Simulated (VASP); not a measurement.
# K3LuSi2O7 (P1) in VASP: further runs

Runs on K3LuSi2O7. Level: PBEsol. Tasks: single point.

Program: VASP 6.6.1. These are calculated values, not measurements. Logs are shortened: lines on timing, memory, paths and dates and some standing lists are left out, and cuts for length are marked.

## Step 1: The cell of the first run

The typed cell holds 26 atoms: a = 5.823 Å, b = 5.823 Å, c = 14.205 Å, α = 90.00°, β = 90.00°, γ = 120.00°.

## Step 2: Single point, PBEsol

INCAR reads:

```
SYSTEM = K3LuSi2O7
PREC = Accurate
ENCUT = 520
EDIFF = 1E-7
ISMEAR = -1
SIGMA = 0.05
LREAL = Auto
LASPH = .TRUE.
NELM = 100
ALGO = Normal
ISIF = 2
LWAVE = .FALSE.
LCHARG = .FALSE.
GGA = PS
NBANDS = 121
```

KPOINTS reads:

```
regular mesh
0
G
  2 2 1
  0 0 0
```

POSCAR reads:

```
K3LuSi2O7
1.0
    5.8228070000      0.0000000000      0.0000000000
   -2.9114040000      5.0426990000      0.0000000000
    0.0000000000      0.0000000000     14.2048720000
K Lu Si O
6 2 4 14
Direct
    0.4060694783      0.7795428599      0.3904787034
    0.6294012644      0.3165765000      0.5784705417
    0.3491347495      0.6310509511      0.0605848472
    0.6660186722      0.3472545159      0.8884838948
    0.0243354445      0.0038471461      0.2487808408
   -0.1216195677      0.0116207610      0.7600772467
    0.0020130763     -0.0059690257      0.5173013879
   -0.0068489648     -0.0318678549      0.0095249010
    0.3524113915      0.6767605998      0.8644358077
    0.3445584952      0.6825908110      0.6262499233
    0.6970382200      0.3819184925      0.3649240908
    0.6320044537      0.3041625130      0.1312225834
    0.3347195672      0.0944930483      0.1020706135
    0.1750425422      0.3840205414      0.5912126487
    0.9167874337      0.2924624293      0.3928722483
    0.6440809685      0.8468282561      0.6087981645
    0.8106904059      0.6843755695      0.4163641883
    0.6293119295      0.8445279006      0.9127924560
    0.1288912943      0.3380530942      0.9118209583
    0.8096815295      0.5962481600      0.0702012662
    0.8241449920      0.1868642170      0.0880190965
    0.1670312124      0.8096061256      0.5968445193
    0.3811160273      0.6389237192      0.7478983267
    0.4171579329      0.1942808801      0.4190041276
    0.1765040343      0.8206517978      0.8758121861
    0.6274605138      0.3591330754      0.2464436146
```

Potentials or basis: VASP PAW PBE potentials, release 64 (K_sv, Lu, Si, O).

Command:

```bash
cat potpaw_PBE.64/K_sv/POTCAR potpaw_PBE.64/Lu/POTCAR potpaw_PBE.64/Si/POTCAR potpaw_PBE.64/O/POTCAR > POTCAR
mpirun -np 1 vasp_std > vasp.out
```

OUTCAR:

```text
SYSTEM = K3LuSi2O7
   PREC = Accurate
   ENCUT = 520
   EDIFF = 1E-7
   ISMEAR = -1
   LREAL = Auto
   LASPH = .TRUE.
   NELM = 100
   ISIF = 2
   GGA = PS

 ion  position               nearest neighbor table
   1  0.406  0.780  0.390-  24 2.42  17 2.70  15 2.84  11 3.06  10 3.39   7 3.54   7 3.64   5 3.69
                             5 3.74
   2  0.629  0.317  0.578-  24 2.51  16 2.81  22 2.84  14 2.87  11 3.06  10 3.27   7 3.28  10 3.36
                             7 3.53   7 3.61   6 3.81
   3  0.349  0.631  0.061-  18 2.57  19 2.61  20 2.79   9 2.80  13 2.80  21 2.88  12 3.24   8 3.33
                             8 3.42   8 3.57
   4  0.666  0.347  0.888-  19 2.74  18 2.85  20 2.87  25 2.88   9 3.26   6 3.33   9 3.40  12 3.46
                             9 3.48   8 3.57
   5  0.024  0.004  0.249-  13 2.63   8 3.40   1 3.69   1 3.74
   6  0.878  0.012  0.760-  16 2.47  18 2.52  23 2.62  19 2.76   9 3.07  10 3.32   4 3.33   7 3.53
                             8 3.64   2 3.81
   7  0.002  0.994  0.517-  22 2.09  17 2.13  16 2.23  14 2.23  24 2.52  15 2.69   2 3.28   2 3.53
                             6 3.53   1 3.54   2 3.61   1 3.64
   8  0.993  0.968  0.010-  20 2.06  13 2.18  21 2.26  18 2.32  19 2.34  25 2.53   3 3.33   5 3.40
                             3 3.42   3 3.57   4 3.57   6 3.64
   9  0.352  0.677  0.864-  18 1.57  25 1.62  23 1.69  19 1.86   3 2.80   6 3.07   4 3.26   4 3.40
                             4 3.48
  10  0.345  0.683  0.626-  16 1.53  14 1.59  22 1.60  23 1.77   2 3.27   6 3.32   2 3.36   1 3.39

  11  0.697  0.382  0.365-  24 1.63  15 1.65  17 1.71  26 1.72   2 3.06   1 3.06
  12  0.632  0.304  0.131-  13 1.60  26 1.67  21 1.69  20 1.72   3 3.24   4 3.46
  13  0.335  0.094  0.102-  12 1.60   8 2.18   5 2.63   3 2.80
  14  0.175  0.384  0.591-  10 1.59   7 2.23   2 2.87
  15  0.917  0.292  0.393-  11 1.65   7 2.69   1 2.84
  16  0.644  0.847  0.609-  10 1.53   7 2.23   6 2.47   2 2.81
  17  0.811  0.684  0.416-  11 1.71   7 2.13   1 2.70
  18  0.629  0.845  0.913-   9 1.57   8 2.32   6 2.52   3 2.57   4 2.85
  19  0.129  0.338  0.912-   9 1.86   8 2.34   3 2.61   4 2.74   6 2.76
  20  0.810  0.596  0.070-  12 1.72   8 2.06   3 2.79   4 2.87
  21  0.824  0.187  0.088-  12 1.69   8 2.26   3 2.88
  22  0.167  0.810  0.597-  10 1.60   7 2.09   2 2.84
  23  0.381  0.639  0.748-   9 1.69  10 1.77   6 2.62
  24  0.417  0.194  0.419-  11 1.63   1 2.42   2 2.51   7 2.52
  25  0.177  0.821  0.876-   9 1.62   8 2.53   4 2.88
  26  0.627  0.359  0.246-  12 1.67  11 1.72

  LATTYP: Found a hexagonal cell.
 ALAT       =     5.8228070000
 C/A-ratio  =     2.4395230685

  Lattice vectors:

 A1 = (   5.8228070000,   0.0000000000,   0.0000000000)
 A2 = (  -2.9114040000,   5.0426990000,   0.0000000000)
 A3 = (   0.0000000000,   0.0000000000,  14.2048720000)

Analysis of symmetry for initial positions (statically):
=====================================================================
 Subroutine PRICEL returns:
 Original cell was already a primitive cell.

 Routine SETGRP: Setting up the symmetry group for a
 hexagonal supercell.

 Subroutine GETGRP returns: Found  1 space group operations
 (whereof  1 operations were pure point group operations)
 out of a pool of 24 trial point group operations.

The static configuration has the point symmetry C_1 .

Analysis of symmetry for dynamics (positions and initial velocities):
=====================================================================
 Subroutine PRICEL returns:
 Original cell was already a primitive cell.

 Routine SETGRP: Setting up the symmetry group for a
 hexagonal supercell.

 Subroutine GETGRP returns: Found  1 space group operations
 (whereof  1 operations were pure point group operations)
 out of a pool of 24 trial point group operations.

The dynamic configuration has the point symmetry C_1 .

 Subroutine INISYM returns: Found  1 space group operations
 (whereof  1 operations are pure point group operations),
 and found     1 'primitive' translations

----------------------------------------------------------------------------------------

                                     Primitive cell

  volume of cell :     417.0929

  direct lattice vectors                    reciprocal lattice vectors
     5.822807000  0.000000000  0.000000000     0.171738476  0.099153268  0.000000000
    -2.911404000  5.042699000  0.000000000     0.000000000  0.198306502  0.000000000
     0.000000000  0.000000000 14.204872000     0.000000000  0.000000000  0.070398382

  length of vectors
     5.822807000  5.822807438 14.204872000     0.198306517  0.198306502  0.070398382

  position of ions in fractional coordinates (direct lattice)
     0.406069478  0.779542860  0.390478703
     0.629401264  0.316576500  0.578470542
     0.349134750  0.631050951  0.060584847
     0.666018672  0.347254516  0.888483895
     0.024335444  0.003847146  0.248780841
     0.878380432  0.011620761  0.760077247
[... 18 lines left out ...]
     0.176504034  0.820651798  0.875812186
     0.627460514  0.359133075  0.246443615

  ion indices of the primitive-cell ions
   primitive index   ion index
                 1           1
                 2           2
                 3           3
                 4           4
                 5           5
                 6           6
[... 18 lines left out ...]
                25          25
                26          26

----------------------------------------------------------------------------------------

 KPOINTS: regular mesh

Automatic generation of k-mesh.
 Grid dimensions read from file:
 generate k-points for:    2    2    1

 Generating k-lattice:

  Cartesian coordinates                     Fractional coordinates (reciprocal lattice)
     0.085869238  0.049576634  0.000000000     0.500000000  0.000000000  0.000000000
     0.000000000  0.099153251  0.000000000     0.000000000  0.500000000  0.000000000
     0.000000000  0.000000000  0.070398382     0.000000000  0.000000000  1.000000000

  Length of vectors
     0.099153259  0.099153251  0.070398382

  Shift w.r.t. Gamma in fractional coordinates (k-lattice)
     0.000000000  0.000000000  0.000000000

 Subroutine IBZKPT returns following result:
 ===========================================

 Found      4 irreducible k-points:

 Following reciprocal coordinates:
            Coordinates               Weight
  0.000000  0.000000  0.000000      1.000000
  0.500000  0.000000  0.000000      1.000000
  0.000000  0.500000  0.000000      1.000000
  0.500000  0.500000  0.000000      1.000000
   k-points           NKPTS =      4   k-points in BZ     NKDIM =      4   number of bands    NBANDS=    121
   number of dos      NEDOS =    301   number of ions     NIONS =     26
   total plane-waves  NPLWV = 248832
   dimension x,y,z NGX =    48 NGY =   48 NGZ =  108
   dimension x,y,z NGXF=    96 NGYF=   96 NGZF=  216
   ions per type =               6   2   4  14
   NGX,Y,Z   is equivalent  to a cutoff of  13.70, 13.70, 12.64 a.u.
   NGXF,Y,Z  is equivalent  to a cutoff of  27.41, 27.41, 25.28 a.u.
 SYSTEM =  K3LuSi2O7
   PREC   = accura    normal or accurate (medium, high low for compatibility)
   ISTART =      0    job   : 0-new  1-cont  2-samecut
   ICHARG =      2    charge: 1-file 2-atom 10-const
   ISPIN  =      1    spin polarized calculation?
   LNONCOLLINEAR =      F non collinear calculations
   LSORBIT =      F    spin-orbit coupling
   LASPH  =      T    aspherical Exc in radial PAW
   ENCUT  =  520.0 eV  38.22 Ry    6.18 a.u.  10.83 10.83 26.41*2*pi/ulx,y,z
   NELM   =    100;   NELMIN=  2; NELMDL= -5     # of ELM steps
   EDIFF  = 0.1E-06   stopping-criterion for ELM
   LREAL  =      T    real-space projection
   EDIFFG = 0.1E-05   stopping-criterion for IOM
   NSW    =      0    number of steps for IOM
   IBRION =     -1    ionic relax: 0-MD 1-quasi-New 2-CG
   NFREE  =      0    steps in history (QN), initial steepest desc. (CG)
   ISIF   =      2    stress and relaxation
   ISYM   =      2    0-nonsym 1-usesym 2-fastsym
   POTIM  = 0.5000    time-step for ionic-motion
   TEBEG  =    0.0;   TEEND  =   0.0 temperature during run
   PSTRESS=    0.0 pullay stress
   NELECT =     204.0000    total number of electrons
   NUPDOWN=      -1.0000    fix difference up-down
   EMIN   =  10.00;   EMAX   =-10.00  energy-range for DOS
   EFERMI =   0.00;   METHOD = LEGACY
   ISMEAR =    -1;   SIGMA  =   0.05  broadening in eV -4-tet -1-fermi 0-gaus
   EFERMI_NEDOS =   21; number of points for ismear=-14 and -15
   IALGO  =     38    algorithm
   IMIX   =      4    mixing-type and parameters
     AMIX     =   0.40;   BMIX     =  1.00
     AMIX_MAG =   1.60;   BMIX_MAG =  1.00
  volume/ion in A,a.u.               =      16.04       108.26
  Fermi-wavevector in a.u.,A,eV,Ry     =   1.289854  2.437471 22.636338  1.663724
  Thomas-Fermi vector in A             =   2.421722
   LORBIT       =      0    0 simple, 1 ext, 2 COOP (PROOUT), +10 PAW based schemes
   GGA     = PS    functional components
   LHFCALC =     F    Hartree Fock is set to
   AEXX    =    0.0000 exact exchange contribution
   IVDW    =     0    specifies the selected vdW correction
   LEPSILON=     F    determine dielectric tensor
   LRPA    =     F    only Hartree local field effects (RPA)
 non-spin polarized calculation
  energy-cutoff  :      520.00
  volume of cell :      417.09
 maximum number of plane-waves:     11260
 NGX is ok and might be reduce to    48
   NGX = 21   NGY = 21   NGZ = 53

 number of electron     203.9999981 magnetization

 Free energy of the ion-electron system (eV)
  ---------------------------------------------------
  ext. energy  EPLUGINS =         0.00000000
  ---------------------------------------------------
  free energy    TOTEN  =      -178.78203146 eV

  energy without entropy =     -178.78203146  energy(sigma->0) =     -178.78203146

 E-fermi :   2.6035     XC(G=0):  -9.3683

 val. band max:        1.3542624427   @ k =   0.0000   0.0000   0.0000
 cond. band min:       3.9825033105   @ k =   0.0000   0.0000   0.0000
 fundamental gap:      2.6282408678
 Fermi energy:         2.6035007604

 k-point     1 :       0.0000    0.0000    0.0000
  band No.  band energies     occupation
      1     -53.1886      2.00000
      2     -52.8037      2.00000
      3     -27.8642      2.00000
      4     -27.4963      2.00000
      5     -27.3680      2.00000
      6     -27.1889      2.00000
[... 457 lines left out ...]
    113       7.3259      0.00000
    114       7.4681      0.00000
 [bands above 114 left out]

------------------------ aborting loop because EDIFF is reached ----------------------------------------

  FORCE on cell =-STRESS in cart. coord.  units (eV):
  Direction    XX          YY          ZZ          XY          YZ          ZX
  --------------------------------------------------------------------------------------
  -------------------------------------------------------------------------------------
  Total        0.1997675     -4.5951332     -9.8303818      1.3478706      2.7903250      1.5793905
  in kB        0.7673663    -17.6512686    -37.7614099      5.1775705     10.7184651      6.0669071
  external PRESSURE =     -18.2151041 kB  Pullay stress =       0.0000000 kB

 VOLUME and BASIS-vectors are now :
 -----------------------------------------------------------------------------
  energy-cutoff  :      520.00
  volume of cell :      417.09
      direct lattice vectors                 reciprocal lattice vectors
     5.822807000  0.000000000  0.000000000     0.171738476  0.099153268  0.000000000
    -2.911404000  5.042699000  0.000000000     0.000000000  0.198306502  0.000000000
     0.000000000  0.000000000 14.204872000     0.000000000  0.000000000  0.070398382

 POSITION                                       TOTAL-FORCE (eV/Angst)
 -----------------------------------------------------------------------------------
      0.09490      3.93100      5.54670         0.092643     -1.274212      0.141203
      2.74320      1.59640      8.21710         0.417552      0.544823      0.481249
      0.19570      3.18220      0.86060        -0.699851      0.009010      0.977811
      2.86710      1.75110     12.62080         0.161907     -0.111776      0.347495
      0.13050      0.01940      3.53390        -0.198063      0.243928      0.460372
      5.08081      0.05860     10.79680         1.326101      0.637649      0.211126
[... 18 lines left out ...]
     -1.36150      4.13830     12.44080        -0.906257      0.584862      0.993776
      2.60800      1.81100      3.50070         0.308492      0.556177      0.543572
 -----------------------------------------------------------------------------------
    total drift:                               -0.007197      0.006341     -0.011449

  FREE ENERGIE OF THE ION-ELECTRON SYSTEM (eV)
  ---------------------------------------------------
  free  energy   TOTEN  =      -178.7820314625 eV

  energy  without entropy=     -178.7820314625  energy(sigma->0) =     -178.78203146
```

It took 21 min on 1 thread of Intel Xeon 8259CL, shared host; peak memory 0.63 GiB.

Results:

| Quantity | Value |
| --- | --- |
| Free energy | -178.7820 eV |
| Pressure | -1.8 GPa |
| Largest force | 5.667 eV/Å |
| Band gap on the k mesh | 2.63 eV |

Forces on the atoms (eV/Å):
```
K    0.093 -1.274  0.141
K    0.418  0.545  0.481
K   -0.700  0.009  0.978
K    0.162 -0.112  0.347
K   -0.198  0.244  0.460
K    1.326  0.638  0.211
Lu  -0.136  1.541 -0.858
Lu  -0.727  1.609 -2.353
Si  -3.851 -3.906 -1.425
Si  -1.900 -2.964  3.522
Si   0.653  0.386  1.763
Si   3.921  1.112 -2.083
O   -1.237  0.140 -0.241
O    0.654 -2.049 -0.810
O   -0.679 -0.533 -0.791
O    3.189  2.439 -2.835
O    0.081 -0.544 -1.616
O    2.026  0.140  0.973
O    1.728  2.519 -0.777
O   -1.792 -1.169  1.744
O    0.062 -1.127  1.800
O   -0.886  1.441  0.046
O   -0.558  0.102  0.125
O   -1.049 -0.329 -0.340
O   -0.906  0.585  0.994
O    0.308  0.556  0.544
```

Caveat: the k points lie up to 0.62 Å⁻¹ apart; the atoms stand as in a frame of molecular dynamics; the PAW data sets were made with another functional, which shifts forces and pressure a little; spin-orbit coupling is left out, which moves the levels of the heavy elements.

## Step 3: Single point, PBEsol

INCAR reads:

```
  PREC = Accurate
  ENCUT = 520
  EDIFF = 1E-6
  ISMEAR = -1
  SIGMA = 0.05
  LREAL = Auto
  LASPH = T
  NELM = 60
  ALGO = Normal
  ISIF = 2
  LWAVE = F
  LCHARG = F
  GGA = PS
  NBANDS = 121
```

KPOINTS reads:

```
Automatic mesh
0
Gamma
  2 2 1
```

POSCAR reads:

```
K3LuSi2O7
1.0
    5.8228070000      0.0000000000      0.0000000000
   -2.9114040000      5.0426990000      0.0000000000
    0.0000000000      0.0000000000     14.2048720000
K Lu Si O
6 2 4 14
Direct
    0.4099992085      0.7569359186      0.4042204675
    0.6500890754      0.3717255382      0.5847289578
    0.3061783320      0.6435442607      0.0786701915
    0.6350842501      0.3444980555      0.8690257821
    0.0086635363     -0.0749995191      0.2471757577
   -0.0868688240      0.0280207088      0.7560786187
    0.0005896006     -0.0256806920      0.5230670153
   -0.0078490490     -0.0159041815      0.0051250022
    0.3472700465      0.6970473550      0.8641330946
    0.3010719529      0.6405101712      0.6262780826
    0.6905072629      0.3776152414      0.3765961425
    0.7009537069      0.3297440517      0.1308142727
    0.3938425461      0.1266980242      0.0911870237
    0.1768545756      0.3613342775      0.5866226742
    0.9219836744      0.2991453585      0.4049314911
    0.5718261241      0.8186885634      0.5785409400
    0.8173200889      0.7127135687      0.4096552225
    0.6292962852      0.8022489544      0.8933695425
    0.2060702209      0.3317667781      0.8901945755
    0.7506680257      0.6260536272      0.0775156580
    0.9081832174      0.2082416579      0.1267734056
    0.1084697963      0.7759138509      0.6272495803
    0.3691123876      0.6520119484      0.7357827652
    0.3869542207      0.1990997281      0.4115770983
    0.1740056282      0.8252723393      0.9074703383
    0.6990915212      0.3971880931      0.2442049460
```

Potentials or basis: VASP PAW PBE potentials, release 64 (K_sv, Lu, Si, O).

Command:

```bash
cat potpaw_PBE.64/K_sv/POTCAR potpaw_PBE.64/Lu/POTCAR potpaw_PBE.64/Si/POTCAR potpaw_PBE.64/O/POTCAR > POTCAR
mpirun -np 1 vasp_std > vasp.out
```

Run time: 20 min. Hardware: 1 thread of Intel Xeon 8259CL, shared host; peak memory 0.63 GiB.

The run converged. Its results:

```yaml
Free_energy: -177.0828 eV
Pressure: -2.6 GPa
Largest_force: 8.019 eV/Å
Band_gap_on_the_k_mesh: 2.90 eV
```

Forces on the atoms (eV/Å):
```
K   -0.377 -0.694 -0.353
K    0.160 -0.700  0.112
K    0.678  0.129  0.159
K    0.088  0.158  0.541
K   -0.014  0.723  0.189
K    0.654  0.104 -0.496
Lu  -1.055  1.398 -1.634
Lu   0.629  1.143 -0.297
Si  -3.579 -6.656 -2.681
Si  -2.653  2.845  2.111
Si   2.116  1.774 -1.877
Si  -2.221  0.040  0.153
O    0.145 -0.253 -0.090
O   -0.196 -4.546 -0.881
O   -2.301 -0.362  0.015
O    3.501  3.005 -1.884
O    0.623 -2.605 -0.488
O    4.447  3.359  2.447
O   -1.933  2.453  0.563
O    2.326 -1.284  0.628
O   -1.287  0.301 -1.833
O   -0.663  0.337 -1.226
O   -0.029  0.419  4.975
O    0.215 -0.308  0.538
O    1.129 -0.814 -1.092
O   -0.403  0.033  2.402
```

Stress tensor (GPa, compression positive):
```
-2.42  3.03  0.57
 3.03 -2.09  0.67
 0.57  0.67 -3.35
```

Levels at points of the mesh, in eV from the valence-band top:
| k point | band 100 | band 101 | band 102 | band 103 | band 104 | band 105 |
| --- | --- | --- | --- | --- | --- | --- |
| (0.00, 0.00, 0.00) | -0.32 | -0.18 | 0.00 | 2.90 | 4.07 | 4.48 |
| (0.50, 0.00, 0.00) | -0.53 | -0.27 | -0.03 | 4.20 | 4.53 | 4.93 |
| (0.00, 0.50, 0.00) | -0.47 | -0.37 | -0.12 | 4.32 | 4.56 | 4.89 |
| (0.50, 0.50, 0.00) | -0.31 | -0.30 | -0.14 | 4.27 | 4.71 | 5.13 |

Caveat: the k points lie up to 0.62 Å⁻¹ apart; the atoms stand as in a frame of molecular dynamics; the PAW data sets were made with another functional, which shifts forces and pressure a little; spin-orbit coupling is left out, which moves the levels of the heavy elements.

(Continued in part 2 of 2.)
